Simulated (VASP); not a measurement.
# MoOs (P-6m2) in VASP: further runs, part 2 of 2

VASP 6.6.1. Earlier steps stand in the parts before.

### Step 3. Relaxation of cell and atoms, PBEsol, target pressure -2 GPa, at which the enthalpy is minimised

This run uses another cell than the first one, of 15.10 Å³/atom, 1.036 times its volume.

INCAR

```
SYSTEM = MoOs
ALGO = Normal
EDIFF = 1E-6
EDIFFG = -0.01
ENCUT = 600
GGA = PS
IBRION = 2
ISIF = 3
ISMEAR = 1
LASPH = .TRUE.
LCHARG = .FALSE.
LREAL = .FALSE.
LWAVE = .FALSE.
NELM = 100
NSW = 100
PREC = Accurate
PSTRESS = -20.0
SIGMA = 0.15
```

KPOINTS

```
k-points
0
G
  14 14 8
  0 0 0
```

POSCAR

```
MoOs
1.0
    2.7817560000      0.0000000000      0.0000000000
   -1.3908780000      2.4090710000      0.0000000000
    0.0000000000      0.0000000000      4.5070550000
Mo Os
1 1
Direct
    0.6666666667      0.3333333333      0.5000000000
    0.3333333333      0.6666666667      0.0000000000
```

Potentials or basis: VASP PAW PBE potentials, release 64 (Mo_sv, Os).

Command:

```console
$ cat potpaw_PBE.64/Mo_sv/POTCAR potpaw_PBE.64/Os/POTCAR > POTCAR
$ mpirun -np 1 vasp_std > vasp.out
```

OUTCAR:

```text
SYSTEM = MoOs
   EDIFF = 1E-6
   EDIFFG = -0.01
   ENCUT = 600
   GGA = PS
   IBRION = 2
   ISIF = 3
   ISMEAR = 1
   LASPH = .TRUE.
   LREAL = .FALSE.
   NELM = 100
   NSW = 100
   PREC = Accurate
   PSTRESS = -20.0

 ion  position               nearest neighbor table
   1  0.667  0.333  0.500-   2 2.77   2 2.77   2 2.77   2 2.77   2 2.77   2 2.77
   2  0.333  0.667  0.000-   1 2.77   1 2.77   1 2.77   1 2.77   1 2.77   1 2.77

  LATTYP: Found a hexagonal cell.
 ALAT       =     2.7817560000
 C/A-ratio  =     1.6202193866

  Lattice vectors:

 A1 = (   2.7817560000,   0.0000000000,   0.0000000000)
 A2 = (  -1.3908780000,   2.4090710000,   0.0000000000)
 A3 = (   0.0000000000,   0.0000000000,   4.5070550000)

Analysis of symmetry for initial positions (statically):
=====================================================================
 Subroutine PRICEL returns:
 Original cell was already a primitive cell.

 Routine SETGRP: Setting up the symmetry group for a
 hexagonal supercell.

 Subroutine GETGRP returns: Found 12 space group operations
 (whereof 12 operations were pure point group operations)
 out of a pool of 24 trial point group operations.

The static configuration has the point symmetry D_3h.

Analysis of symmetry for dynamics (positions and initial velocities):
=====================================================================
 Subroutine PRICEL returns:
 Original cell was already a primitive cell.

 Routine SETGRP: Setting up the symmetry group for a
 hexagonal supercell.

 Subroutine GETGRP returns: Found 12 space group operations
 (whereof 12 operations were pure point group operations)
 out of a pool of 24 trial point group operations.

The dynamic configuration has the point symmetry D_3h.

 Subroutine INISYM returns: Found 12 space group operations
 (whereof 12 operations are pure point group operations),
[... 142 lines left out ...]
  ext. energy  EPLUGINS =         0.00000000
  ---------------------------------------------------
  free energy    TOTEN  =       -23.84061337 eV

  energy without entropy =      -23.84039605  energy(sigma->0) =      -23.84054093

------------------------ aborting loop because EDIFF is reached ----------------------------------------

  FORCE on cell =-STRESS in cart. coord.  units (eV):
  Direction    XX          YY          ZZ          XY          YZ          ZX
  --------------------------------------------------------------------------------------
  -------------------------------------------------------------------------------------
  Total       -1.9332176     -1.9332171     -2.3383295      0.0000000      0.0000000      0.0000000
  in kB     -102.5486251   -102.5485941   -124.0380144      0.0000000      0.0000000      0.0000000
  external PRESSURE =     -89.7117446 kB  Pullay stress =     -20.0000000 kB
[... 97 lines left out ...]
  energy  without entropy=      -23.8749702277  energy(sigma->0) =      -23.87514680

  enthalpy is  TOTEN    =       -24.2422019108 eV   P V=       -0.3669668249

[... ionic steps 4 to 10 ...]

--------------------------------------- Ionic step       11  -------------------------------------------

 number of electron      21.9999999 magnetization

------------------------ aborting loop because EDIFF is reached ----------------------------------------
[... 71 lines left out ...]
--------------------------------------- Ionic step       13  -------------------------------------------

 number of electron      21.9999999 magnetization

 Free energy of the ion-electron system (eV)
  ---------------------------------------------------
  ext. energy  EPLUGINS =         0.00000000
  ---------------------------------------------------
  free energy    TOTEN  =       -23.87577305 eV

  energy without entropy =      -23.87546860  energy(sigma->0) =      -23.87567156

 E-fermi :  10.5710     XC(G=0): -13.8721

 val. band max:       10.5694033716   @ k =   0.3571   0.2857   0.2500
 cond. band min:      10.5742805764   @ k =   0.5000  -0.0000   0.3750
 fundamental gap:      0.0048772047
 Fermi energy:        10.5710373468

 k-point     1 :       0.0000    0.0000    0.0000
  band No.  band energies     occupation
      1     -50.0102      2.00000
      2     -24.2038      2.00000
      3     -23.4183      2.00000
      4     -23.4183      2.00000
      5       1.6244      2.00000
      6       4.7813      2.00000
      7       8.4841      2.00000
      8       8.4841      2.00000
      9       9.0639      2.00000
     10      10.2466      2.00913
     11      10.2466      2.00913
     12      10.4206      2.05081
     13      10.4206      2.05081
     14      11.7137     -0.00000
[... 401 lines left out ...]
      2     -24.3979      2.00000
      3     -24.2051      2.00000
      4     -24.0078      2.00000
      5       5.5334      2.00000
      6       6.4270      2.00000
      7       6.9450      2.00000
      8       7.4168      2.00000
      9       8.1102      2.00000
     10       9.0532      2.00000
     11      10.6255      0.42801
     12      13.0657     -0.00000
     13      13.5828      0.00000
     14      13.7459      0.00000
     15      16.6578      0.00000

 [... further k-points ...]
[... 5 lines left out ...]
  --------------------------------------------------------------------------------------
  -------------------------------------------------------------------------------------
  Total       -0.3652450     -0.3652449     -0.3740962      0.0000000     -0.0000000     -0.0000000
  in kB      -19.9276754    -19.9276696    -20.4105909      0.0000000     -0.0000000     -0.0000000
  external PRESSURE =      -0.0886453 kB  Pullay stress =     -20.0000000 kB
[... 21 lines left out ...]
  energy  without entropy=      -23.8754685955  energy(sigma->0) =      -23.87567156

  enthalpy is  TOTEN    =       -24.2423436943 eV   P V=       -0.3665706463

 reached required accuracy - stopping structural energy minimisation
```

OSZICAR:

```text
N       E                     dE             d eps       ncg     rms          rms(c)
DAV:   1     0.210186232249E+03    0.21019E+03   -0.14255E+04  3600   0.166E+03
DAV:   2    -0.184317244038E+02   -0.22862E+03   -0.22463E+03  4020   0.490E+02
DAV:   3    -0.253592898312E+02   -0.69276E+01   -0.67510E+01  4756   0.766E+01
[... 98 lines left out ...]
DAV:   2    -0.238759247572E+02    0.17770E-03   -0.21711E-03  4415   0.390E-01    0.942E-02
DAV:   3    -0.238758230348E+02    0.10172E-03   -0.16249E-03  5264   0.234E-01    0.524E-02
DAV:   4    -0.238757696807E+02    0.53354E-04   -0.32441E-04  4784   0.136E-01    0.208E-02
DAV:   5    -0.238757722053E+02   -0.25247E-05   -0.65847E-06  3649   0.247E-02    0.102E-02
DAV:   6    -0.238757730480E+02   -0.84267E-06   -0.45518E-07  1870   0.559E-03
  13 F= -.24242344E+02 E0= -.24242242E+02  d E =-.555778E-05
```

Wall time 2.1 min (1 thread of Intel Xeon 6975P-C (Granite Rapids), shared host); peak memory 0.23 GiB.

What came out:

| Property | Result |
| --- | --- |
| Free energy | -23.8758 eV |
| Relaxed volume | 14.68 Å³/atom |
| Relaxed cell | a = 2.759 Å, b = 2.759 Å, c = 4.453 Å, α = 90.00°, β = 90.00°, γ = 120.00° |
| Space group after relaxing (to 0.05 Å) | P-6m2 (No. 187) |
| Energy change on relaxing (the enthalpy is what falls) | -17.6 meV/atom |
| Ionic steps | 13 |
| Pressure after relaxing | -2.0 GPa |
| Band gap on the k mesh | none (metal or under the smearing width) |

Step by step:
```csv
step,energy change (eV),largest force (eV/Å),pressure (GPa),volume (Å³)
1,0.0000,0.0000,-10.97,30.20
2,0.2507,0.0000,39.05,26.66
3,-0.0346,0.0000,-2.38,29.40
4,-0.0351,0.0000,-2.03,29.37
5,-0.0353,0.0000,-1.83,29.35
6,-0.0352,0.0000,-1.88,29.36
7,-0.0353,0.0000,-1.87,29.35
8,-0.0353,0.0000,-1.84,29.35
9,-0.0353,0.0000,-1.84,29.35
10,-0.0353,0.0000,-1.84,29.35
11,-0.0353,0.0000,-1.83,29.35
12,-0.0347,0.0000,-2.39,29.40
13,-0.0352,0.0000,-2.01,29.37
```

Final structure:
```
Mo Os
1.0
     2.75944    0.00000    0.00000
    -1.37972    2.38974    0.00000
     0.00000    0.00000    4.45314
Mo Os
1 1
Direct
  0.66667 0.33333 0.50000
  0.33333 0.66667 0.00000
```

Levels at points of the mesh, in eV from the Fermi level:
```tsv
k point	band 8	band 9	band 10	band 11	band 12	band 13	band 14	band 15
(0.00, 0.00, 0.00)	-2.09	-1.51	-0.32	-0.32	-0.15	-0.15	1.14	3.19
(0.50, 0.00, 0.00)	-2.00	-1.34	-1.21	-0.54	2.74	3.97	4.65	5.53
(0.00, 0.00, 0.50)	-2.32	-2.32	-1.72	-1.29	-1.29	1.79	1.79	2.84
(0.50, 0.00, 0.50)	-3.51	-0.42	0.67	0.97	1.81	2.84	4.04	4.65
```

Caveat: the cell is relaxed towards a set pressure, so the enthalpy falls and the energy may rise; the PAW data sets were made with another functional, which shifts forces and pressure a little. Spin-orbit coupling is left out, which matters for the levels of Os.

### Step 4. Relaxation of cell and atoms, PBEsol

This run uses another cell than the first one, of 15.10 Å³/atom, 1.036 times its volume.

INCAR

```
ALGO = Normal ; EDIFF = 1E-7
EDIFFG = -0.01 ; ENCUT = 600
GGA = PS ; IBRION = 2
ISIF = 3 ; ISMEAR = 1
LASPH = True ; LCHARG = False
LREAL = False ; LWAVE = False
NELM = 60 ; NSW = 100
PREC = Accurate ; SIGMA = 0.15
```

KPOINTS

```
k-points
0
Gamma
  14 14 8
```

POSCAR is that of step 3.

Command:

```console
$ cat potpaw_PBE.64/Mo_sv/POTCAR potpaw_PBE.64/Os/POTCAR > POTCAR
$ mpirun -np 1 vasp_std > vasp.out
```

Wall time 2 min (1 thread of Intel Xeon 6975P-C (Granite Rapids), shared host); peak memory 0.22 GiB.

It converged, with:

```
Free energy                            : -23.8768 eV
Relaxed volume                         : 14.60 Å³/atom
Relaxed cell                           : a = 2.754 Å, b = 2.754 Å, c = 4.445 Å, α = 90.00°, β = 90.00°, γ = 120.00°
Space group after relaxing (to 0.05 Å) : P-6m2 (No. 187)
Energy gained by relaxing              : 18.1 meV/atom
Ionic steps                            : 9
Pressure after relaxing                : 0.0 GPa
Band gap on the k mesh                 : none (metal or under the smearing width)
```

The path:
```tsv
step	energy change (eV)	largest force (eV/Å)	pressure (GPa)	volume (Å³)
1	0.0000	0.0000	-10.98	30.20
2	0.4708	0.0000	54.73	25.90
3	-0.0360	0.0000	-0.62	29.25
4	-0.0361	0.0000	-0.06	29.20
5	-0.0361	0.0000	0.18	29.18
6	-0.0362	0.0000	0.14	29.19
7	-0.0362	0.0000	0.16	29.18
8	-0.0362	0.0000	-0.40	29.23
9	-0.0362	0.0000	0.01	29.20
```

Final structure:
```xyz
2
Lattice="2.7540 0.0000 0.0000 -1.3770 2.3850 0.0000 0.0000 0.0000 4.4449" Properties=species:S:1:pos:R:3 pbc="T T T"
Mo    1.3770    0.7950    2.2224
Os    0.0000    1.5900    0.0000
```

Levels at points of the mesh, in eV from the Fermi level:
```csv
k point,band 7,band 8,band 9,band 10,band 11,band 12,band 13,band 14,band 15
"(0.00, 0.00, 0.00)",-2.11,-2.11,-1.52,-0.33,-0.33,-0.15,-0.15,1.16,3.21
"(0.50, 0.00, 0.00)",-4.96,-2.02,-1.34,-1.22,-0.55,2.77,4.00,4.69,5.58
"(0.00, 0.00, 0.50)",-2.63,-2.34,-2.34,-1.74,-1.31,-1.31,1.80,1.80,2.86
"(0.50, 0.00, 0.50)",-4.26,-3.54,-0.43,0.68,0.98,1.83,2.87,4.08,4.69
```

Caveat: the PAW data sets were made with another functional, which shifts forces and pressure a little. Spin-orbit coupling is left out, which matters for the levels of Os.

### Step 5. The runs side by side

```csv
task,cell,cutoff (eV),target pressure,gap on the mesh (eV),pressure (GPa)
single point,"P-6m2, 14.57 Å³/atom",520,-,none,0.5
relaxation of cell and atoms,relaxed to -2 GPa,600,-2 GPa,none,-2.0
relaxation of cell and atoms,relaxed,600,-,none,0.0
```

Alike in all rows: level PBEsol; potentials or basis VASP PAW PBE potentials, release 64 (Mo_sv, Os); no spin polarisation; k mesh 14 × 14 × 8; smearing methfessel-paxton 0.15 eV.

Caveats: the PAW data sets were made with another functional, which shifts forces and pressure a little; the cell is relaxed towards a set pressure, so the enthalpy falls and the energy may rise (some runs).

Absolute energies hang on the potentials; compare differences alone.
